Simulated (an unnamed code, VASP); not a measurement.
# CeO2 in two plane-wave programs, part 2 of 2

Aim: how closely do two programs agree when they are given the same cell, functional and k mesh? The cell is taken from a series of runs on this material, whose earlier steps may have relaxed, scaled, displaced or heated it; both programs get it as it stands.

VASP 6.6.1 and the unnamed code.

So far: Set-up; the unnamed code: single point, HSE06.

## 3. VASP: single point, HSE06

Level of this step: HSE06, no spin polarisation; plane waves and PAW (Ce, O) (VASP).

The same cell, functional and mesh now go to VASP, with its own data sets.

Lines of VASP's logs that name or quote its potential files are left out.

The run reads the wave functions of an earlier VASP run, which isn't shown here.

Contents of INCAR:

```
SYSTEM = CeO2
PREC = Accurate
ENCUT = 520
EDIFF = 1E-06
NELM = 100
ISMEAR = 0
SIGMA = 0.01
LREAL = .FALSE.
ALGO = Normal
LHFCALC = .TRUE.
AEXX = 0.25
GGA = PE
HFSCREEN = 0.208
LASPH = .TRUE.
NBANDS = 18
PRECFOCK = Fast
LORBIT = 11
LWAVE = .FALSE.
LCHARG = .FALSE.
KPAR = 8
ISIF = 2
```

Contents of POSCAR:

```
CeO2
1.0
    0.0000000000      2.7036500000      2.7577230000
    2.7036500000      0.0000000000      2.7577230000
    2.7036500000      2.7036500000      0.0000000000
Ce O
1 2
Direct
    0.0000000000      0.0000000000      0.0000000000
    0.2500000000      0.2500000000      0.2500000000
    0.7500000000      0.7500000000      0.7500000000
```

Contents of KPOINTS:

```
Automatic mesh
0
Gamma
4 4 4
0 0 0
```

PAW data sets: Ce and O (PBE family, release 64).

The run is started by

```sh
> mpirun -np 8 vasp_std
```

Numbers of over 12 decimals in the logs are rounded to 6 here.

Output:

```text
[banner, memory and clock lines left out]
running    8 mpi-ranks, on    1 nodes
 distrk:  each k-point on    1 cores,    8 groups
 distr:  one band on    1 cores,    1 groups

 POSCAR found type information on POSCAR CeO
 POSCAR found :  2 types and       3 ions
|                                                                             |
|           W    W    AA    RRRRR   N    N  II  N    N   GGGG   !!!           |
|           W    W   A  A   R    R  NN   N  II  NN   N  G    G  !!!           |
|           W    W  A    A  R    R  N N  N  II  N N  N  G       !!!           |
|           W WW W  AAAAAA  RRRRR   N  N N  II  N  N N  G  GGG   !            |
|           WW  WW  A    A  R   R   N   NN  II  N   NN  G    G                |
|           W    W  A    A  R    R  N    N  II  N    N   GGGG   !!!           |
|                                                                             |
|     For optimal performance we recommend to set                             |
|       NCORE = 2 up to number-of-cores-per-socket                            |
|     NCORE specifies how many cores store one orbital (NPAR=cpu/NCORE).      |
|     This setting can greatly improve the performance of VASP for DFT.       |
|     The default, NCORE=1 might be grossly inefficient on modern             |
|     multi-core architectures or massively parallel machines. Do your        |
|     Unfortunately you need to use the default for GW and RPA                |
|     calculations (for HF NCORE is supported but not extensively tested      |
|     yet).                                                                   |
|                                                                             |

 LDA part: xc-table for (Slater+PW92), standard interpolation
 found WAVECAR, reading the header
 POSCAR, INCAR and KPOINTS ok, starting setup
 FFT: planning ... GRIDC
 FFT: planning ... GRID_SOFT
 FFT: planning ... GRID
 reading WAVECAR
 the WAVECAR file was read successfully
 initial charge from wavefunction
 entering main loop
       N       E                     dE             d eps       ncg     rms          rms(c)
DAV:   1    -0.326031992896E+02   -0.32603E+02   -0.42846E+00   556   0.307E+01    0.823E+00
DAV:   2    -0.321071743440E+02    0.49602E+00   -0.17434E+00   556   0.149E+01    0.155E+00
DAV:   3    -0.321780548752E+02   -0.70881E-01   -0.25308E-01   686   0.484E+00    0.117E+00
DAV:   4    -0.321566559820E+02    0.21399E-01   -0.19020E-01   664   0.463E+00    0.756E-01
DAV:   5    -0.321596269997E+02   -0.29710E-02   -0.10783E-02   600   0.124E+00    0.160E-01
DAV:   6    -0.321599898346E+02   -0.36283E-03   -0.97354E-03   764   0.941E-01    0.206E-01
DAV:   7    -0.321597639775E+02    0.22586E-03   -0.17402E-03   664   0.567E-01    0.960E-02
DAV:   8    -0.321598525673E+02   -0.88590E-04   -0.20032E-04   722   0.129E-01    0.745E-02
DAV:   9    -0.321598359652E+02    0.16602E-04   -0.15026E-04   688   0.132E-01    0.295E-02
DAV:  10    -0.321598394907E+02   -0.35255E-05   -0.91883E-06   598   0.378E-02    0.235E-02
DAV:  11    -0.321598408836E+02   -0.13928E-05   -0.87698E-06   726   0.293E-02    0.176E-02
DAV:  12    -0.321598413697E+02   -0.48608E-06   -0.13085E-06   398   0.155E-02
   1 F= -.32159841E+02 E0= -.32159841E+02  d E =-.121791E-33
```

Hardware: 8 MPI ranks of Intel Xeon 6975P-C (Granite Rapids), shared host.

From OUTCAR (step 3):

```text
ion  position               nearest neighbor table
   1  0.000  0.000  0.000-   3 2.36   3 2.36   3 2.36   2 2.36   3 2.36   2 2.36   2 2.36   2 2.36

  LATTYP: Found a body centered tetragonal cell.
 ALAT       =     3.8235384979
 C/A-ratio  =     1.4424978336

 Subroutine GETGRP returns: Found 16 space group operations
 (whereof 16 operations were pure point group operations)

The static configuration has the point symmetry D_4h.

 Found     13 irreducible k-points:

   k-points           NKPTS =     13   k-points in BZ     NKDIM =     64   number of bands    NBANDS=     18

   dimension x,y,z NGX =    30 NGY =   30 NGZ =   28
   dimension x,y,z NGXF=    60 NGYF=   60 NGZF=   56

   ENCUT  =  520.0 eV  38.22 Ry    6.18 a.u.   7.18  7.18  7.11*2*pi/ulx,y,z

   NELECT =      24.0000    total number of electrons

 k-points in reciprocal lattice and weights: Automatic mesh
   0.00000000  0.00000000  0.00000000       0.016
   0.25000000  0.00000000  0.00000000       0.125
   0.50000000  0.00000000  0.00000000       0.062
   0.25000000  0.25000000  0.00000000       0.031
   0.50000000  0.25000000  0.00000000       0.125
  -0.25000000  0.25000000  0.00000000       0.062
   0.50000000  0.50000000  0.00000000       0.016
   0.25000000  0.00000000  0.25000000       0.062
   0.50000000  0.00000000  0.25000000       0.250
  -0.25000000  0.00000000  0.25000000       0.125
  -0.25000000  0.50000000  0.25000000       0.062
   0.50000000  0.00000000  0.50000000       0.031
  -0.25000000  0.25000000  0.50000000       0.031

  exchange ACFDT corr.  =         0.00000000  see jH, gK, PRB 81, 115126

 average (electrostatic) potential at core
       1 -74.3648       2 -61.6300       3 -61.6300

 E-fermi :   4.4501

 k-point     1 :       0.0000    0.0000    0.0000
  band No.  band energies     occupation
    ...
      8       0.1121      2.00000
      9       0.1412      2.00000
     10       3.6540      2.00000
     11       3.8055      2.00000
     12       3.8055      2.00000
     13       8.2634      0.00000
     14       8.3038      0.00000
     15       8.3067      0.00000
     16       8.3067      0.00000
     17       8.8511      0.00000
    ...

 k-point     2 :       0.2500    0.0000    0.0000
  band No.  band energies     occupation
    ...
      8       0.6505      2.00000
      9       1.5267      2.00000
     10       3.2827      2.00000
     11       3.5250      2.00000
     12       3.5575      2.00000
     13       8.2031      0.00000
     14       8.2094      0.00000
     15       8.2822      0.00000
     16       8.3110      0.00000
     17       8.4687      0.00000
    ...

 k-point     3 :       0.5000    0.0000    0.0000
  band No.  band energies     occupation
    ...
      8       1.1426      2.00000
      9       2.8957      2.00000
     10       2.9962      2.00000
     11       3.4453      2.00000
     12       3.5082      2.00000
     13       7.8116      0.00000
     14       8.0984      0.00000
     15       8.1072      0.00000
     16       8.3164      0.00000
     17       8.6759      0.00000
    ...

  Total       -0.8565737     -0.8565737     -2.2703047      0.0000000     -0.0000000      0.0000000
  in kB      -34.0403292    -34.0403292    -90.2221465      0.0000000     -0.0000000      0.0000000
  external PRESSURE =     -52.7676016 kB  Pullay stress =       0.0000000 kB

  energy-cutoff  :      520.00
  volume of cell :       40.32
      direct lattice vectors                 reciprocal lattice vectors
     0.000000000  2.703650000  2.757723000    -0.184935180  0.184935180  0.181309000
     2.703650000  0.000000000  2.757723000     0.184935180 -0.184935180  0.181309000
     2.703650000  2.703650000  0.000000000     0.184935180  0.184935180 -0.181309000

 POSITION                                       TOTAL-FORCE (eV/Angst)
 -----------------------------------------------------------------------------------
      0.00000      0.00000      0.00000         0.000000     -0.000000      0.000000
      1.35183      1.35183      1.37886         0.000000      0.000000      0.000000
      4.05548      4.05548      4.13658        -0.000000     -0.000000     -0.000000
 -----------------------------------------------------------------------------------
    total drift:                               -0.000004     -0.000008      0.000010

  FREE ENERGIE OF THE ION-ELECTRON SYSTEM (eV)
  ---------------------------------------------------
  free  energy   TOTEN  =       -32.1598413697 eV

  energy  without entropy=      -32.1598413697  energy(sigma->0) =      -32.15984137

 total charge
# of ion       s       p       d       f       tot
--------------------------------------------------
    1        2.024   5.838   0.881   0.746   9.489
    2        1.575   3.483   0.000   0.000   5.058
    3        1.575   3.483   0.000   0.000   5.058
--------------------------------------------------
tot          5.175  12.804   0.881   0.746  19.606

[... 3 further parts left out ...]
```

This run has no spin polarisation, so a moment on Ce, if there is one, isn't seen.

## 4. Comparison

Known differences besides the potentials themselves: exact exchange at q = 0 is treated differently, which shows on coarse meshes; VASP keeps PBE cores, the unnamed code makes them for the functional; fixed occupations in the unnamed code, narrow Gaussian smearing in VASP; the cutoff is 420 eV in the unnamed code and 520 eV in VASP; VASP takes a coarser grid for exact exchange (PRECFOCK = Fast). Total energies have different zeros and are not compared.

Both answers:

| quantity | unnamed code | VASP | difference |
| --- | --- | --- | --- |
| gap on the k mesh (eV) | 3.482 | 3.446 | +0.036 |

A gap on the mesh is an upper bound, since the band edges may lie between its points.

## 5. Outcome

| Property | Result |
| --- | --- |
| difference in gap on the k mesh (single point, HSE06) | 0.036 eV |

The difference in gap on the k mesh is 0.036 eV (single point, HSE06), within the 0.08 eV picked in this series as the mark of a large difference. How closely two codes agree says nothing of how well the functional describes the real material.

[Lines on the potential files, build, host, timing and source positions are cut from VASP's logs without a mark.]

[Logs are printed without paths, hosts, clocks, repeated set-up lines and the standing remarks that a program may print on its own settings, such as how far it seeks lower states.]

[Hosts, paths, dates, database ids (printed as entryN), source tags and the programs' standing remarks are cut or masked in the printed files.]

[VASP runs that did not converge can be left out without a line of their own.]
